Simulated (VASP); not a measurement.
Set up this calculation in VASP 6.6.1, as the native input.

- Task: single point
- Functional: LDA
- Potentials or basis: VASP PAW LDA potentials, release 64 (Rb_sv, I, O)
- Cutoff: 520 eV
- k mesh: 6 × 6 × 6
- Occupations: gaussian, width 0.05 eV
- Spin: no spin polarisation
- Dipole correction: no
- Further INCAR settings: ALGO = Normal; EDIFF = 1e-07; NBANDS = 25

The structure of RbIO3 lies in POSCAR:

```
RbIO3
1.0
    3.2833607944      1.8956492385      2.7007740422
   -3.2833607944      1.8956492385      2.7007740422
    0.0000000000     -3.7912984770      2.7007740422
Rb I O
1 1 3
Direct
    0.5156429500      0.5156429500      0.5156429500
    0.0010502000      0.0010502000      0.0010502000
    0.0365325900      0.6019416700      0.0365325900
    0.0365325900      0.0365325900      0.6019416700
    0.6019416700      0.0365325900      0.0365325900
```

The cell comes from a database or a generator and needn't be the stable form of this composition.

The cell isn't the ideal one: strain +0.030 along x and y, +0.030 along z, atoms carried along.

The input as run:

INCAR

```
  PREC = Accurate
  ENCUT = 520
  EDIFF = 1E-7
  ISMEAR = 0
  SIGMA = 0.05
  LREAL = False
  LASPH = True
  NELM = 100
  ALGO = Normal
  ISIF = 2
  LWAVE = False
  LCHARG = False
  GGA = CA
  NBANDS = 25
```

KPOINTS

```
regular mesh
0
Gamma
  6 6 6
```

Potentials or basis: VASP PAW LDA potentials, release 64 (Rb_sv, I, O).

The run is started by

```bash
$ cat potpaw_LDA.64/Rb_sv/POTCAR potpaw_LDA.64/I/POTCAR potpaw_LDA.64/O/POTCAR > POTCAR
$ mpirun -np 1 vasp_std > vasp.out
```

It gave:

| Item | Value |
| --- | --- |
| Pressure | -8.4 GPa |
| Largest force | 1.900 eV/Å |
| Band gap on the k mesh | 2.63 eV, direct |

Caveat: spin-orbit coupling is left out, which moves the levels of the heavy elements; forces of over 1 eV/Å show positions far from the minimum, so gaps and moduli don't describe the material at rest.

It took 43 s on 1 thread of AMD EPYC 9R45 96-Core Processor (Zen 5), on a shared host, peak memory 0.19 GiB.
